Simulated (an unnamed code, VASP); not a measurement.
# Cross-check of Cs2H6Pt between VASP and the unnamed code, part 2 of 2

Aim: how closely do two programs agree when they are given the same cell, functional and k mesh? The cell is taken from a series of runs on this material, whose earlier steps may have relaxed, scaled, displaced or heated it; both programs get it as it stands.

VASP 6.6.1 and the unnamed code.

So far: Starting point; VASP: dielectric response, LDA.

## (3) the unnamed code: dielectric response, LDA

Level of this step: the unnamed code beside VASP: Kohn-Sham DFT, plane waves, LDA (unnamed code).

The unnamed code runs on its default PAW (the set named soft_2) files.

The same cell, functional (in two slightly different forms) and mesh now go to the unnamed code, which takes its cutoff from its data sets.

Input file input.yaml:

```yaml
crystal:
  lattice:
    - [0.0, 4.4861747, 4.4861747]
    - [4.4861747, 0.0, 4.4861747]
    - [4.4861747, 4.4861747, 0.0]
  atoms:
    - { symbol: Cs, position: [0.75, 0.75, 0.75] }
    - { symbol: Cs, position: [0.25, 0.25, 0.25] }
    - { symbol: H, position: [0.81686177, 0.81686177, 0.18313823] }
    - { symbol: H, position: [0.18313823, 0.81686177, 0.18313823] }
    - { symbol: H, position: [0.81686177, 0.18313823, 0.18313823] }
    - { symbol: H, position: [0.18313823, 0.18313823, 0.81686177] }
    - { symbol: H, position: [0.81686177, 0.18313823, 0.81686177] }
    - { symbol: H, position: [0.18313823, 0.81686177, 0.81686177] }
    - { symbol: Pt, position: [0.0, 0.0, 0.0] }
kpoints:
  mp_grid: { grid: [4, 4, 4] }
hamiltonian:
  xc: lda
scf:
  occupations: { method: fixed }
dielectric: {}
```

Run with:

```
> dft run input.yaml --threads 4 --pin off --max-ram 5529MiB --backend cpu --events-out ev --progress --plain --runs-dir out
```

Numbers of over 12 decimals in the logs are rounded to 6 here.

Log:

```text
Engine: dft, x86_64-unknown-linux-gnu
Pseudopotentials: kind: paw
Pseudopotential: Cs, paw, valence charge 9, recommended cutoff 420 eV (normal), Cs.paw
Pseudopotential: H, paw, valence charge 1, recommended cutoff 420 eV (normal), H.paw
Pseudopotential: Pt, paw, valence charge 18, recommended cutoff 420 eV (normal), Pt.paw
Functional definition: SPW92
  exchange = slater_x
  correlation = pw_c
Crystal: 9 atoms, lattice volume = 180.575 Å³
Basis set: ecut = 420 eV, 3527 PW (Γ), exchange–correlation on 90×90×90 points (8 copies of the dense FFT grid, shifted against one another)
Bands: 30, of which v1, the nominal top of the filled ones, is band 21 counted from 1 (20 counted from 0)
Symmetry: 48 space group operations
k-points: 13 of 64 (irreducible under 8 space group operations, time reversal used)
Non-local potential: Cs, projectors of the file, l = 0: 3, l = 1: 2, l = 2: 2, l = 3: 2
Non-local potential: H, projectors of the file, l = 0: 2, l = 1: 1
Non-local potential: Pt, projectors of the file, l = 0: 3, l = 1: 2, l = 2: 2, l = 3: 1
PAW form: soft (Blöchl's): semilocal exchange-correlation on the pseudo side does not see the compensation charge
PAW frozen core: Cs, regenerated for the run's functional, and the local potential with it (the file was generated under x = pbe(κ = 0.804, μ = 0.219515), c = pbe(β = 0.066725))
PAW frozen core: Pt, regenerated for the run's functional, and the local potential with it (the file was generated under x = pbe(κ = 0.804, μ = 0.219515), c = pbe(β = 0.066725))
PAW one-centre angular grid: Cs, 194 points (default); XC on 64 Gauss nodes
PAW one-centre angular grid: H, 110 points (default); XC on 64 Gauss nodes
PAW one-centre angular grid: Pt, 590 points (default); XC on 64 Gauss nodes
Initial density: superposition of atomic densities (neutral atoms: chi_scale 0, normalization atom), corrected by the library's trained network
Initial wavefunctions: pseudopotential atomic-orbital guess
Functional: x = slater, c = lda
SCF iter   1: F=—  HF=-23352.340691 eV  |F-HF|=—  |Δ(HF+E_count)|=         —  Δρ=8.85e-3  dr2=1.07e-1  ethr=1.77e-3  ⟨swp⟩=4.3  Hψ=1480  notcnv=0  defer=81
preconditioner: auto → Resta (q_TF=auto, 2.140 Å⁻¹)  ε∞=3.2  [insulator: Δε(μ)=3.511 eV  Ē_g=10.100 eV  n_scr=26 (ndim 8)  ℏωp=15.1 eV  f_vac=0.149  ε∞_Penn≈3.2]
SCF iter   2: F=—  HF=-23352.313686 eV  |F-HF|=—  |Δ(HF+E_count)|=   2.70e-2  Δρ=3.83e-3  dr2=2.52e-2  ethr=2.54e-4  ⟨swp⟩=2.3  Hψ=651  notcnv=0  defer=83
SCF iter   3: F=—  HF=-23352.308064 eV  |F-HF|=—  |Δ(HF+E_count)|=   5.62e-3  Δρ=1.79e-3  dr2=7.72e-3  ethr=6.01e-5  ⟨swp⟩=2.2  Hψ=509  notcnv=0  defer=91
SCF iter   4: F=—  HF=-23352.306566 eV  |F-HF|=—  |Δ(HF+E_count)|=   1.50e-3  Δρ=3.82e-4  dr2=2.05e-4  ethr=1.84e-5  ⟨swp⟩=2.0  Hψ=547  notcnv=0  defer=90
SCF iter   5: F=—  HF=-23352.306669 eV  |F-HF|=—  |Δ(HF+E_count)|=   1.03e-4  Δρ=5.46e-5  dr2=1.16e-5  ethr=4.87e-7  ⟨swp⟩=2.8  Hψ=564  notcnv=0  defer=76
SCF iter   6: F=—  HF=-23352.306671 eV  |F-HF|=—  |Δ(HF+E_count)|=   2.09e-6  Δρ=1.16e-5  dr2=4.95e-7  ethr=2.77e-8  ⟨swp⟩=2.4  Hψ=542  notcnv=0  defer=48
SCF iter   7: F=—  HF=-23352.306748 eV  |F-HF|=—  |Δ(HF+E_count)|=   7.70e-5  Δρ=2.76e-6  dr2=3.88e-8  ethr=1.18e-9  ⟨swp⟩=2.2  Hψ=581  notcnv=0  defer=46
SCF iter   8: F=—  HF=-23352.306748 eV  |F-HF|=—  |Δ(HF+E_count)|=   6.08e-8  Δρ=7.67e-7  dr2=2.94e-9  ethr=9.23e-11  ⟨swp⟩=2.1  Hψ=504  notcnv=0  defer=46
SCF iter   9: F=-23352.306748 eV  HF=-23352.306748 eV  |F-HF|=7.28e-12  |Δ(HF+E_count)|=   3.11e-9  Δρ=2.10e-7  dr2=8.47e-11  ethr=1.00e-12  ⟨swp⟩=11.0  Hψ=2133  notcnv=0
SCF 1 converged in 9 iterations: F = -23352.306748 eV  dr2 = 8.47e-11
  greatest PAW one-centre occupation: 1.000 electrons in one spin orbital (limit 2), on the Pt atom at site 8 (counted from 0), in its partial waves of l = 0
NSCF: frozen V_eff on 1 k-points
DFPT response loops at Γ: preconditioner auto → none (the input reference at scf.mixing.eps_inf says where Resta's filter doesn't serve); β = 0.50; Broyden in place of MSR1
SCF converged after 9 iterations
Free energy (F): -23352.306748 eV
Harris-Foulkes:  -23352.306748 eV  (|F-HF|=7.28e-12)
Internal energy: -23352.306748 eV  (E = F + TS)
E sigma→0 (E₀):  -23352.306748 eV
Fermi energy:    1.911657 eV
--- Per-component energies (eV) ---
  E_band       = -607.890239
  E_kinetic    = 1000.639285
  E_local      = -4485.672073  (includes V_loc(G=0)·N_el)
  E_nonlocal   = 274.771980
  E_hartree    = 1785.731486
  E_xc         = -659.756919
  E_vxc        = -626.103742  (∫ρ·V_xc dr)
  E_paw        = -18984.557306  (= ΣΔE_a)
  E_vpaw       = -342.982471  (= ΣTr[D̂ρ^β])
  E_aug_tail   = -0.006565  (compensation charges beyond the density's cutoff)
  E_ewald      = -2284.461619
  E_core_change = 1.004982  (= ΣΔE_core)
  E_smearing   = -0.000000  (= −TS)
  E_closure    = 0.000000  (closes the sum)
  Σ components = -23352.306748   (vs F -23352.306748, Δ=0.00e0)
--- Band table (eV; the first three rows and the last of 13) ---
  k-point 0: bands = [... 17 lower, 1.1144, 1.3780, 1.3780, 1.3780, 6.0496, 6.5699, 6.5699, 9.5600, ... 5 higher]
  k-point 1: bands = [... 17 lower, 1.0906, 1.4058, 1.5346, 1.5346, 6.6709, 6.6709, 6.7871, 8.3471, ... 5 higher]
  k-point 2: bands = [... 17 lower, 1.0772, 1.4219, 1.6921, 1.6921, 6.8005, 6.8005, 7.3266, 7.8530, ... 5 higher]
  k-point 12: bands = [... 17 lower, 1.0536, 1.5805, 1.5805, 1.9025, 5.6726, 7.2629, 7.6282, 7.6282, ... 5 higher]
--- Dielectric response (ions clamped): 1 representative field direction + reference, on 13 of 64 k-points (Σ response iterations 9) ---
  k mesh reduced under 8 symmetry operations, with k and −k counted as one. Each operation leaves every solved perturbation unchanged. A smaller set is not considered because the run solves the response to a homogeneous field
  ε∞ (high-frequency dielectric tensor):
        2.839292    -0.000000    -0.000000
        0.000000     2.839292     0.000000
        0.000000     0.000000     2.839292
  Born effective charges Z* (e; rows j = field, columns β = displacement):
    site 0:
         1.18266    0.00000   -0.00000
         0.00000    1.18266   -0.00000
         0.00000   -0.00000    1.18266
    site 1:
         1.18266    0.00000   -0.00000
         0.00000    1.18266   -0.00000
         0.00000   -0.00000    1.18266
    site 2:
         0.07176    0.00000    0.00000
         0.00000    0.07176   -0.00000
         0.00000   -0.00000   -0.96524
    site 3:
         0.07176   -0.00000   -0.00000
        -0.00000   -0.96524   -0.00000
         0.00000    0.00000    0.07176
    site 4:
        -0.96524    0.00000   -0.00000
        -0.00000    0.07176   -0.00000
        -0.00000   -0.00000    0.07176
    site 5:
         0.07176    0.00000   -0.00000
         0.00000    0.07176    0.00000
        -0.00000   -0.00000   -0.96524
    site 6:
         0.07176    0.00000   -0.00000
         0.00000   -0.96524   -0.00000
         0.00000    0.00000    0.07176
    site 7:
        -0.96524   -0.00000   -0.00000
        -0.00000    0.07176   -0.00000
         0.00000   -0.00000    0.07176
    site 8:
        -0.72188    0.00000   -0.00000
         0.00000   -0.72188   -0.00000
         0.00000   -0.00000   -0.72188
  Z* charge neutrality: 4.044e-6 e pre-enforcement
  k-mesh period / interband length: 25.4 Å / 1.25 Å = 20.32 at k = (0.0000, 0.0000, 0.0000), direct gap 4.672 eV — 14 or more, which is no proof of convergence
```

The job ended after 8.5 s (4 threads of Intel Xeon Platinum 8488C (Sapphire Rapids), shared host; peak memory 0.7 GiB).

## (4) Side by side

Known differences besides the potentials themselves: fixed occupations in the unnamed code, narrow Gaussian smearing in VASP; the data sets hold 42 valence electrons in the unnamed code (on its default PAW (the set named soft_2) files) and 34 in VASP; the cutoff is 420 eV in the unnamed code and 400 eV in VASP; VASP's log shows a relativistic correction to its local exchange, the unnamed code's none. Total energies have different zeros and are not compared.

The two programs side by side:

```csv
quantity,unnamed code,VASP,difference
ε∞ xx,2.84,2.84,-0.02 %
ε∞ yy,2.84,2.84,-0.02 %
ε∞ zz,2.84,2.84,-0.02 %
```

## (5) Results

```yaml
difference_in_eps_infinity_xx_dielectric_response_lda: -0.023 %
```

**Reading.** The difference in ε∞ xx is -0.023 % (dielectric response, LDA), within the 5 % picked in this series as the mark of a large difference. The data sets hold unlike numbers of valence electrons (42 in the unnamed code and 34 in VASP), so part of the differences may come from the potentials. How closely two codes agree says nothing of how well the functional describes the real material.

[Lines on the potential files, build, host, timing and source positions are cut from VASP's logs without a mark.]

[Logs are printed without paths, hosts, clocks, repeated set-up lines and the standing remarks that a program may print on its own settings, such as how far it seeks lower states.]

[Hosts, paths, dates, database ids (printed as entryN), source tags and the programs' standing remarks are cut or masked in the printed files.]

[VASP runs that did not converge can be left out without a line of their own.]
